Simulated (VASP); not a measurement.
The system is TiPOs.

```
CELL_PARAMETERS angstrom
6.23225 0.00000 0.00000
-3.11613 5.39729 0.00000
0.00000 0.00000 3.70937
ATOMIC_POSITIONS crystal
Ti 0.41699 0.41699 0.50000
Ti 0.58301 0.00000 0.50000
Ti 0.00000 0.58301 0.50000
P 0.66667 0.33333 0.00000
P 0.33333 0.66667 0.00000
P 0.00000 0.00000 0.50000
Os 0.74674 0.74674 0.00000
Os 0.25326 0.00000 0.00000
Os 0.00000 0.25326 0.00000
```

The cell comes from a database or a generator and needn't be the stable form of this composition.

| Property | Result |
| --- | --- |
| Program | VASP 6.6.1 |
| Task | relaxation of cell and atoms |
| Functional | PBE |
| Potentials or basis | VASP PAW PBE potentials, release 64 (Ti_sv, P, Os) |
| Cutoff | 600 eV |
| k mesh | 3 × 3 × 6 |
| Occupations | gaussian, width 0.1 eV |
| Spin | no spin polarisation |

At the start: pressure 3.5 GPa; volume 13.86 Å³/atom.

How do energy, volume and symmetry change on relaxing?

Over 5 steps the energy falls by 2.3 meV/atom and the volume is 14.06 Å³/atom (+1.4 %); space group P-62m (No. 189, to 0.05 Å).

The path:
```
step  energy change (eV)  largest force (eV/Å)  pressure (GPa)  volume (Å³)
   1              0.0000                0.1195            3.55       124.77
   2              0.0645                0.0421           -6.84       130.40
   3             -0.0199                0.0833           -0.09       126.58
   4             -0.0199                0.0838           -0.01       126.54
   5             -0.0203                0.0288            0.07       126.53
```

Final structure:
```
CELL_PARAMETERS angstrom
6.25988 0.00000 0.00000
-3.12994 5.42122 0.00000
0.00000 0.00000 3.72860
ATOMIC_POSITIONS crystal
Ti 0.41662 0.41662 0.50000
Ti 0.58338 0.00000 0.50000
Ti 0.00000 0.58338 0.50000
P 0.66667 0.33333 0.00000
P 0.33333 0.66667 0.00000
P 0.00000 0.00000 0.50000
Os 0.74760 0.74760 0.00000
Os 0.25240 0.00000 0.00000
Os 0.00000 0.25240 0.00000
```

Caveat: the k mesh is coarse (spacing up to 0.39 Å⁻¹), so the values aren't converged.

The PBE cell relaxation behind this (9 atoms in its input) took 4.1 min on one MPI rank of Intel Xeon Platinum 8488C (Sapphire Rapids). Launch command: `mpirun -np 1 vasp_std > vasp.out`. The host was shared with other jobs.
